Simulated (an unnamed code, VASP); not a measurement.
# Cross-check of Sr2CuTeO6 between VASP and the unnamed code, part 2 of 2

One calculation is typed for both programs; each brings its own data sets. How far apart do they land? The cell is taken from a series of runs on this material, whose earlier steps may have relaxed, scaled, displaced or heated it; both programs get it as it stands.

VASP 6.6.1 and the unnamed code.

So far: Starting point; the unnamed code: relaxation of cell and atoms, PBEsol, DFT+U.

## 3. VASP: relaxation of cell and atoms, PBEsol, DFT+U

Level of this step: PBEsol, DFT+U (Cu d 2 eV), spin-polarised from a ferromagnetic start; plane waves and PAW (Sr_sv, Cu, Te, O) (VASP).

The same cell, functional, mesh and smearing now go to VASP, with its own data sets.

Lines of VASP's logs that name or quote its potential files are left out.

INCAR

```
SYSTEM = Sr2CuTeO6
PREC = Accurate
ENCUT = 600
EDIFF = 1E-07
NELM = 200
ISMEAR = 0
SIGMA = 0.02
LREAL = .FALSE.
ALGO = Normal
GGA = PS
NBANDS = 52
ISPIN = 2
MAGMOM = -0 -0 0.61 0.01 0.08 0.08 0.08 0.08 0.02 0.02
LDAU = .TRUE.
LDAUTYPE = 2
LDAUL = -1 2 -1 -1
LDAUU = 0 2 0 0
LDAUJ = 0 0 0 0
LDAUPRINT = 1
LASPH = .TRUE.
LMAXMIX = 4
LORBIT = 11
LWAVE = .FALSE.
LCHARG = .FALSE.
ISIF = 3
IBRION = 2
NSW = 80
EDIFFG = -0.005
GGA_COMPAT = .FALSE.
NELMIN = 4
KPAR = 2
```

POSCAR

```
Sr2CuTeO6
1.0
   -2.7154000000      2.7154000000      4.2332000000
    2.7154000000     -2.7154000000      4.2332000000
    2.7154000000      2.7154000000     -4.2332000000
Sr Cu Te O
2 1 1 6
Direct
    0.7500000000      0.2500000000      0.5000000000
    0.2500000000      0.7500000000      0.5000000000
    0.0000000000      0.0000000000      0.0000000000
    0.5000000000      0.5000000000      0.0000000000
    0.2060000368      0.2970000737      0.5030001105
    0.2970000737      0.7939999632      0.0910000368
    0.7939999632      0.7029999263      0.4969998895
    0.7029999263      0.2060000368      0.9089999632
    0.2800000000      0.2800000000      0.0000000000
    0.7200000000      0.7200000000      0.0000000000
```

KPOINTS

```
Automatic mesh
0
Gamma
6 6 6
0 0 0
```

The projector-augmented-wave data sets are Sr_sv, Cu, Te and O (PBE family, release 64).

On the command line:

```bash
> mpirun -np 2 vasp_std
```

Numbers of over 12 decimals in the logs are rounded to 6 here.

The log of the run:

```text
[banner, memory and clock lines left out]
running    2 mpi-ranks, on    1 nodes
 distrk:  each k-point on    1 cores,    2 groups
 distr:  one band on    1 cores,    1 groups

 POSCAR found type information on POSCAR SrCuTeO
 POSCAR found :  4 types and      10 ions
|                                                                             |
|               ----> ADVICE to this user running VASP <----                  |
|                                                                             |
|     You enforced a specific xc type in the INCAR file but a different       |
|     [... a line on the potential file left out ...]
|     I HOPE YOU KNOW WHAT YOU ARE DOING!                                     |
|                                                                             |

 LDA part: xc-table for (Slater+PW92), standard interpolation
 POSCAR, INCAR and KPOINTS ok, starting setup
 FFT: planning ... GRIDC
 FFT: planning ... GRID_SOFT
 FFT: planning ... GRID
 WAVECAR not read
 entering main loop
       N       E                     dE             d eps       ncg     rms          rms(c)
DAV:   1     0.801758080824E+03    0.80176E+03   -0.37815E+04  7564   0.170E+03
DAV:   2     0.330343289789E+02   -0.76872E+03   -0.70498E+03  8332   0.443E+02
DAV:   3    -0.655067067087E+02   -0.98541E+02   -0.95087E+02  9828   0.155E+02
DAV:   4    -0.711899039612E+02   -0.56832E+01   -0.56286E+01 11640   0.334E+01
DAV:   5    -0.714297828388E+02   -0.23988E+00   -0.23942E+00 11608   0.521E+00    0.459E+01
DAV:   6    -0.654841621858E+02    0.59456E+01   -0.12646E+02 11256   0.983E+01    0.272E+01
DAV:   7    -0.605447873124E+02    0.49394E+01   -0.26204E+01 10576   0.940E+01    0.150E+01
DAV:   8    -0.605718889211E+02   -0.27102E-01   -0.34109E+00 11460   0.171E+01    0.605E+00
DAV:   9    -0.607064530119E+02   -0.13456E+00   -0.26670E-01 11860   0.474E+00    0.389E+00
DAV:  10    -0.608246972806E+02   -0.11824E+00   -0.81360E-02 11248   0.562E+00    0.200E+00
DAV:  11    -0.608195331466E+02    0.51641E-02   -0.11819E-01 11480   0.105E+01    0.129E+00
DAV:  12    -0.608315059217E+02   -0.11973E-01   -0.34105E-02 11800   0.331E+00    0.584E-01
DAV:  13    -0.608315287469E+02   -0.22825E-04   -0.52464E-03 11736   0.848E-01    0.242E-01
DAV:  14    -0.608314198485E+02    0.10890E-03   -0.49644E-04 11596   0.246E-01    0.187E-01
DAV:  15    -0.608315811192E+02   -0.16127E-03   -0.30758E-04 11600   0.249E-01    0.830E-02
DAV:  16    -0.608316365160E+02   -0.55397E-04   -0.73946E-05 11556   0.174E-01    0.364E-02
DAV:  17    -0.608316449407E+02   -0.84247E-05   -0.21319E-05 12248   0.842E-02    0.153E-02
DAV:  18    -0.608316462137E+02   -0.12730E-05   -0.35616E-06 12140   0.193E-02    0.734E-03
DAV:  19    -0.608316464710E+02   -0.25733E-06   -0.47927E-07  9488   0.585E-03    0.217E-03
DAV:  20    -0.608316464596E+02    0.11489E-07   -0.73400E-08  4736   0.518E-03
   1 F= -.60831646E+02 E0= -.60831646E+02  d E =-.608316E+02  mag=    -0.9999
[... from here on, the cycles between the ionic steps are left out ...]
   2 F= -.60853985E+02 E0= -.60853985E+02  d E =-.223387E-01  mag=    -1.0000
  10 F= -.60959241E+02 E0= -.60959241E+02  d E =-.163256E-02  mag=    -1.0000
  11 F= -.60962112E+02 E0= -.60962112E+02  d E =-.450288E-02  mag=    -1.0000
  12 F= -.60962384E+02 E0= -.60962384E+02  d E =-.477561E-02  mag=    -1.0000
  13 F= -.60962302E+02 E0= -.60962302E+02  d E =0.824861E-04  mag=    -1.0000
  14 F= -.60962421E+02 E0= -.60962421E+02  d E =-.367738E-04  mag=    -1.0000
  15 F= -.60962442E+02 E0= -.60962442E+02  d E =-.212195E-04  mag=    -1.0000
  16 F= -.60962445E+02 E0= -.60962445E+02  d E =-.242764E-04  mag=    -1.0000
  17 F= -.60962447E+02 E0= -.60962447E+02  d E =-.210317E-05  mag=    -1.0000
 trial-energy change:   -0.000002  1 .order   -0.000001   -0.000028    0.000026
 step:   1.0071(harm=  0.9667)  dis= 0.00023  next Energy=   -60.962453 (dE=-0.784E-05)
 bond charge predicted
       N       E                     dE             d eps       ncg     rms          rms(c)
DAV:   1    -0.609624639456E+02   -0.16549E-04   -0.25097E-03  7488   0.246E-01    0.315E-02
DAV:   2    -0.609624585575E+02    0.53881E-05   -0.78013E-05 10352   0.556E-02    0.170E-02
DAV:   3    -0.609624540992E+02    0.44583E-05   -0.59445E-06 11620   0.294E-02    0.756E-03
DAV:   4    -0.609624533402E+02    0.75898E-06   -0.22333E-06 11812   0.299E-02    0.344E-03
DAV:   5    -0.609624533017E+02    0.38555E-07   -0.39096E-07  8292   0.824E-03
  18 F= -.60962453E+02 E0= -.60962453E+02  d E =-.793541E-05  mag=    -1.0000
 curvature:  -0.64 expect dE=-0.159E-05 dE for cont linesearch -0.201E-07
 trial: gam= 0.19375 g(F)=  0.656E-06 g(S)=  0.184E-05 ort =-0.799E-06 (trialstep = 0.168E+01)
 search vector abs. value=  0.294E-05
 reached required accuracy - stopping structural energy minimisation
```

OUTCAR, selected parts (step 3):

```text
ion  position               nearest neighbor table
   1  0.750  0.250  0.500-   6 2.64   5 2.64   7 2.64   8 2.64  10 2.73   9 2.73   9 2.73  10 2.73
                             8 3.10   7 3.10   5 3.10   6 3.10   4 3.44   3 3.44   3 3.44   4 3.44
   2  0.250  0.750  0.500-   8 2.64   7 2.64   5 2.64   6 2.64  10 2.73   9 2.73   9 2.73  10 2.73
                             6 3.10   5 3.10   7 3.10   8 3.10   4 3.44   3 3.44   4 3.44   3 3.44
   3  0.000  0.000  0.000-   6 1.96   8 1.96   5 1.96   7 1.96  10 2.37   9 2.37   1 3.44   1 3.44
                             2 3.44   1 3.44   2 3.44   2 3.44   1 3.44   2 3.44
   4  0.500  0.500  0.000-   9 1.86  10 1.86   6 1.94   8 1.94   7 1.94   5 1.94   1 3.44   2 3.44
                             2 3.44   1 3.44   1 3.44   2 3.44   2 3.44   1 3.44
   5  0.206  0.297  0.503-   4 1.94   3 1.96   1 2.64   2 2.64   1 3.10   2 3.10
   6  0.297  0.794  0.091-   4 1.94   3 1.96   1 2.64   2 2.64   2 3.10   1 3.10
   7  0.794  0.703  0.497-   4 1.94   3 1.96   2 2.64   1 2.64   1 3.10   2 3.10
   8  0.703  0.206  0.909-   4 1.94   3 1.96   2 2.64   1 2.64   1 3.10   2 3.10
   9  0.280  0.280  0.000-   4 1.86   3 2.37   1 2.73   2 2.73   2 2.73   1 2.73
  10  0.720  0.720  0.000-   4 1.86   3 2.37   1 2.73   2 2.73   2 2.73   1 2.73

  LATTYP: Found a body centered tetragonal cell.
 ALAT       =     5.4308000000
 C/A-ratio  =     1.5589600059

 Subroutine GETGRP returns: Found  8 space group operations
 (whereof  8 operations were pure point group operations)

The static configuration has the point symmetry C_4h.

 Found     36 irreducible k-points:

   k-points           NKPTS =     36   k-points in BZ     NKDIM =     36   number of bands    NBANDS=     52

   dimension x,y,z NGX =    48 NGY =   48 NGZ =   48
   dimension x,y,z NGXF=    96 NGYF=   96 NGZF=   96

   ENCUT  =  600.0 eV  44.10 Ry    6.64 a.u.  11.42 11.42 11.42*2*pi/ulx,y,z

   NELECT =      73.0000    total number of electrons

 k-points in reciprocal lattice and weights: Automatic mesh
   0.00000000  0.00000000  0.00000000       0.005
   0.16666667  0.00000000  0.00000000       0.037
   0.33333333  0.00000000  0.00000000       0.037
   0.50000000  0.00000000 -0.00000000       0.019
   0.16666667  0.16666667 -0.00000000       0.037
   0.33333333  0.16666667  0.00000000       0.037
  -0.16666667 -0.33333333  0.00000000       0.037
   0.50000000  0.16666667 -0.00000000       0.037
  -0.16666667  0.50000000 -0.00000000       0.037
[...]
-0.33333333 -0.33333333  0.33333333       0.009
   0.50000000  0.50000000  0.50000000       0.005

atom =   3  type =  2  l = 2

 onsite density matrix

spin component  1

  0.4403 -0.0000  0.0000  0.0000 -0.1416
 -0.0000  0.9663  0.0000 -0.0000  0.0000
  0.0000  0.0000  0.9535 -0.0000 -0.0000
  0.0000 -0.0000 -0.0000  0.9663 -0.0000
 -0.1416  0.0000 -0.0000 -0.0000  0.9272

spin component  2

  1.0035 -0.0000  0.0000  0.0000  0.0071
 -0.0000  0.9684 -0.0000 -0.0000 -0.0000
  0.0000 -0.0000  0.9698 -0.0000  0.0000
  0.0000 -0.0000 -0.0000  0.9684 -0.0000
  0.0071 -0.0000  0.0000 -0.0000  0.9736

 occupancies and eigenvectors

  o =  0.4021  v =  0.9655  0.0000 -0.0000  0.0000  0.2603  0.0000  0.0000  0.0000  0.0000  0.0000      0.0000  0.0000  0.0000  0.0000  0.0000  0.0000  0.0000  0.0000  0.0000  0.0000
  o =  0.9535  v = -0.0000 -0.0000  1.0000 -0.0000  0.0000  0.0000  0.0000  0.0000  0.0000  0.0000      0.0000  0.0000  0.0000  0.0000  0.0000  0.0000  0.0000  0.0000  0.0000  0.0000
  o =  0.9654  v =  0.2603 -0.0000  0.0000 -0.0000 -0.9655  0.0000  0.0000  0.0000  0.0000  0.0000      0.0000  0.0000  0.0000  0.0000  0.0000  0.0000  0.0000  0.0000  0.0000  0.0000
[...]
o =  0.9684  v =  0.0000  0.0000  0.0000  0.0000  0.0000  0.0000 -0.1269 -0.0000 -0.9919 -0.0000      0.0000  0.0000  0.0000  0.0000  0.0000  0.0000  0.0000  0.0000  0.0000  0.0000
  o =  0.9684  v =  0.0000  0.0000  0.0000  0.0000  0.0000 -0.0000  0.9919  0.0000 -0.1269  0.0000      0.0000  0.0000  0.0000  0.0000  0.0000  0.0000  0.0000  0.0000  0.0000  0.0000
  o =  0.9698  v =  0.0000  0.0000  0.0000  0.0000  0.0000 -0.0000 -0.0000  1.0000  0.0000 -0.0000      0.0000  0.0000  0.0000  0.0000  0.0000  0.0000  0.0000  0.0000  0.0000  0.0000
  o =  0.9720  v =  0.0000  0.0000  0.0000  0.0000  0.0000  0.2199  0.0000 -0.0000  0.0000 -0.9755      0.0000  0.0000  0.0000  0.0000  0.0000  0.0000  0.0000  0.0000  0.0000  0.0000
  o =  1.0051  v =  0.0000  0.0000  0.0000  0.0000  0.0000 -0.9755  0.0000 -0.0000  0.0000 -0.2199      0.0000  0.0000  0.0000  0.0000  0.0000  0.0000  0.0000  0.0000  0.0000  0.0000

 average (electrostatic) potential at core
       1 -34.0693       2 -34.0693       3 -65.8043       4 -91.0901       5 -69.7053
       6 -69.7053       7 -69.7053       8 -69.7053       9 -69.6335      10 -69.6335

 E-fermi :   4.3644

 spin component 1
 k-point     1 :       0.0000    0.0000    0.0000
  band No.  band energies     occupation
    ...
     32       3.3139      1.00000
     33       3.3139      1.00000
     34       3.7583      1.00000
     35       3.7583      1.00000
     36       4.0776      1.00000
     37       5.7810      0.00000
     38       6.1559      0.00000
     39       8.9973      0.00000
     40       9.6466      0.00000
     41       9.9030      0.00000
    ...

 k-point     2 :       0.1667    0.0000    0.0000
  band No.  band energies     occupation
    ...
     32       3.2397      1.00000
     33       3.3333      1.00000
     34       3.5658      1.00000
     35       3.7026      1.00000
     36       3.9796      1.00000
     37       5.6315      0.00000
     38       6.5382      0.00000
     39       9.2808      0.00000
     40       9.9086      0.00000
     41      10.0933      0.00000
    ...

 k-point     3 :       0.3333    0.0000    0.0000
  band No.  band energies     occupation
    ...
     32       3.1118      1.00000
     33       3.3100      1.00000
     34       3.4142      1.00000
     35       3.5767      1.00000
     36       3.8394      1.00000
     37       5.3506      0.00000
     38       7.2774      0.00000
     39      10.0022      0.00000
     40      10.0867      0.00000
     41      10.8118      0.00000
    ...

 k-point     4 :       0.5000    0.0000   -0.0000
  band No.  band energies     occupation
    ...
     32       3.1691      1.00000
     33       3.2820      1.00000
     34       3.3457      1.00000
     35       3.5432      1.00000
     36       3.7858      1.00000
     37       5.2240      0.00000
     38       7.7008      0.00000
     39       9.9644      0.00000
     40      10.8342      0.00000
     41      11.1016      0.00000
    ...

 k-point     5 :       0.1667    0.1667   -0.0000
  band No.  band energies     occupation
    ...
     32       3.1533      1.00000
     33       3.3689      1.00000
     34       3.4261      1.00000
     35       3.6704      1.00000
     36       3.8259      1.00000
     37       5.4870      0.00000
     38       7.0507      0.00000
     39       9.6123      0.00000
     40      10.2662      0.00000
     41      10.4706      0.00000
    ...

 k-point     6 :       0.3333    0.1667    0.0000
  band No.  band energies     occupation
    ...
     32       3.0625      1.00000
     33       3.2735      1.00000
     34       3.4438      1.00000
     35       3.5945      1.00000
     36       3.7851      1.00000
     37       5.2506      0.00000
     38       7.7731      0.00000
     39      10.3247      0.00000
     40      10.3804      0.00000
     41      11.1298      0.00000
    ...

  Total       -0.0049084     -0.0049084     -0.0182304      0.0000005      0.0000000      0.0000000
  in kB       -0.0630627     -0.0630627     -0.2342248      0.0000067      0.0000000      0.0000000
  external PRESSURE =      -0.1201167 kB  Pullay stress =       0.0000000 kB

  energy-cutoff  :      600.00
  volume of cell :      124.70
      direct lattice vectors                 reciprocal lattice vectors
    -2.699956370  2.699956663  4.276616606     0.000000010  0.185188168  0.116914853
     2.699956370 -2.699956663  4.276616606     0.185188168 -0.000000010  0.116914853
     2.699956663  2.699956370 -4.276616606     0.185188178  0.185188158  0.000000000

 POSITION                                       TOTAL-FORCE (eV/Angst)
 -----------------------------------------------------------------------------------
      0.00000      2.69996      2.13831         0.000000      0.000000      0.000000
      2.69996     -0.00000      2.13831         0.000000      0.000000     -0.000000
     -0.00000      0.00000      0.00000         0.000000      0.000000      0.000000
      0.00000      0.00000      4.27662         0.000000      0.000000      0.000000
      1.65320      1.05464     -0.00000        -0.001650     -0.000010     -0.000000
      1.64531     -1.04676      4.27662         0.000010     -0.001650      0.000000
      1.04676      1.64531      4.27662         0.001650      0.000010      0.000000
      1.05464      3.74672     -0.00000        -0.000010      0.001650     -0.000000
      0.00000      0.00000      2.34510         0.000000      0.000000      0.001163
      0.00000      0.00000      6.20813         0.000000     -0.000000     -0.001163
 -----------------------------------------------------------------------------------
    total drift:                                0.000000      0.000000     -0.000000

  FREE ENERGIE OF THE ION-ELECTRON SYSTEM (eV)
  ---------------------------------------------------
  free  energy   TOTEN  =       -60.9624533017 eV

  energy  without entropy=      -60.9624533017  energy(sigma->0) =      -60.96245330

 reached required accuracy - stopping structural energy minimisation

 total charge
# of ion       s       p       d       tot
------------------------------------------
    1        2.001   5.765   0.212   7.978
    2        2.001   5.765   0.212   7.978
    3        0.335   0.381   9.117   9.833
    4        1.218   1.582   0.519   3.319
    5        1.558   3.461   0.000   5.019
    6        1.558   3.461   0.000   5.019
    7        1.558   3.461   0.000   5.019
    8        1.558   3.461   0.000   5.019
    9        1.565   3.440   0.000   5.006
   10        1.565   3.440   0.000   5.006
--------------------------------------------------
tot         14.917  34.218  10.060  59.195

 magnetization (x)
# of ion       s       p       d       tot
------------------------------------------
    1        0.000   0.000   0.001   0.001
    2        0.000   0.000   0.001   0.001
    3        0.003   0.001  -0.631  -0.627
    4       -0.002  -0.015  -0.010  -0.027
    5       -0.006  -0.063   0.000  -0.068
    6       -0.006  -0.063   0.000  -0.068
    7       -0.006  -0.063   0.000  -0.068
    8       -0.006  -0.063   0.000  -0.068
    9        0.000  -0.020   0.000  -0.020
   10        0.000  -0.020   0.000  -0.020
--------------------------------------------------
tot         -0.022  -0.303  -0.639  -0.964

[... 6 further parts left out ...]
```

CONTCAR:

```
Sr2CuTeO6
   1.00000000000000
    -2.6999563700630715    2.6999566629430256    4.2766166058487727
     2.6999563700630715   -2.6999566629430256    4.2766166058487727
     2.6999566629430256    2.6999563700630715   -4.2766166058487727
  Sr              Cu              Te              O
     2     1     1     6
Direct
     0.7500000000000000    0.2500000000000000    0.5000000000000000
     0.2500000000000000    0.7500000000000000    0.5000000000000000
     0.0000000000000000    0.0000000000000000    0.0000000000000000
     0.5000000000000000    0.5000000000000000    0.0000000000000000
     0.1953073304561994    0.3061523161391012    0.5014596465953008
     0.3061523161391012    0.8046926695438006    0.1108449855829000
     0.8046926695438006    0.6938476838608988    0.4985403534046992
     0.6938476838608988    0.1953073304561994    0.8891550144171001
     0.2741769657369182    0.2741769657369182    0.0000000000000000
     0.7258230342630816    0.7258230342630816    0.0000000000000000
```

The cell holds one magnetic atom, so no antiferromagnetic order fits into it.

## 4. Differences

Known differences besides the potentials themselves: VASP starts from the moments at which the unnamed code ended; U acts on the PAW sphere in VASP and on atomic orbitals in the unnamed code, so only states and trends compare; the data sets hold 91 valence electrons in the unnamed code (on its default PAW (the set named soft_2) files) and 73 in VASP; the cutoff is 420 eV in the unnamed code and 600 eV in VASP; the unnamed code makes its cores anew for this functional, VASP keeps those of its PBE data sets; the unnamed code adds a Pulay correction to the stress that steers its cell, VASP none; site moments are counted in spheres of each program's own size. Total energies have different zeros and are not compared.

Both answers:

| quantity | unnamed code | VASP | difference |
| --- | --- | --- | --- |
| volume (Å³) | 124.92 | 124.70 | +0.17 % |
| edge a after relaxation, in the typed setting (Å) | 5.741 | 5.733 | +0.14 % |
| total moment (μB) | -1.00 | -1.00 | 0.00 |
| moment on Cu3 (μB) | -0.61 | -0.63 | +0.01 |
| moment on O7 (μB) | -0.08 | -0.07 | -0.01 |
| moment on O6 (μB) | -0.08 | -0.07 | -0.01 |
| moment on O5 (μB) | -0.08 | -0.07 | -0.01 |
| moment on O8 (μB) | -0.08 | -0.07 | -0.01 |

Without spin-orbit coupling the overall direction of the spins is arbitrary; the signs of the unnamed code's moments are turned here to match VASP's.

## 5. Results

- difference in volume (relaxation of cell and atoms, PBEsol, DFT+U): 0.17 %

In words: The difference in volume is 0.17 % (relaxation of cell and atoms, PBEsol, DFT+U). The data sets hold unlike numbers of valence electrons (91 in the unnamed code and 73 in VASP), so part of the differences may come from the potentials. How closely two codes agree says nothing of how well the functional describes the real material.

[Lines on the potential files, build, host, timing and source positions are cut from VASP's logs without a mark.]

[Logs are printed without paths, hosts, clocks, repeated set-up lines and the standing remarks that a program may print on its own settings, such as how far it seeks lower states.]

[Hosts, paths, dates, database ids (printed as entryN), source tags and the programs' standing remarks are cut or masked in the printed files.]

[VASP runs that did not converge can be left out without a line of their own.]
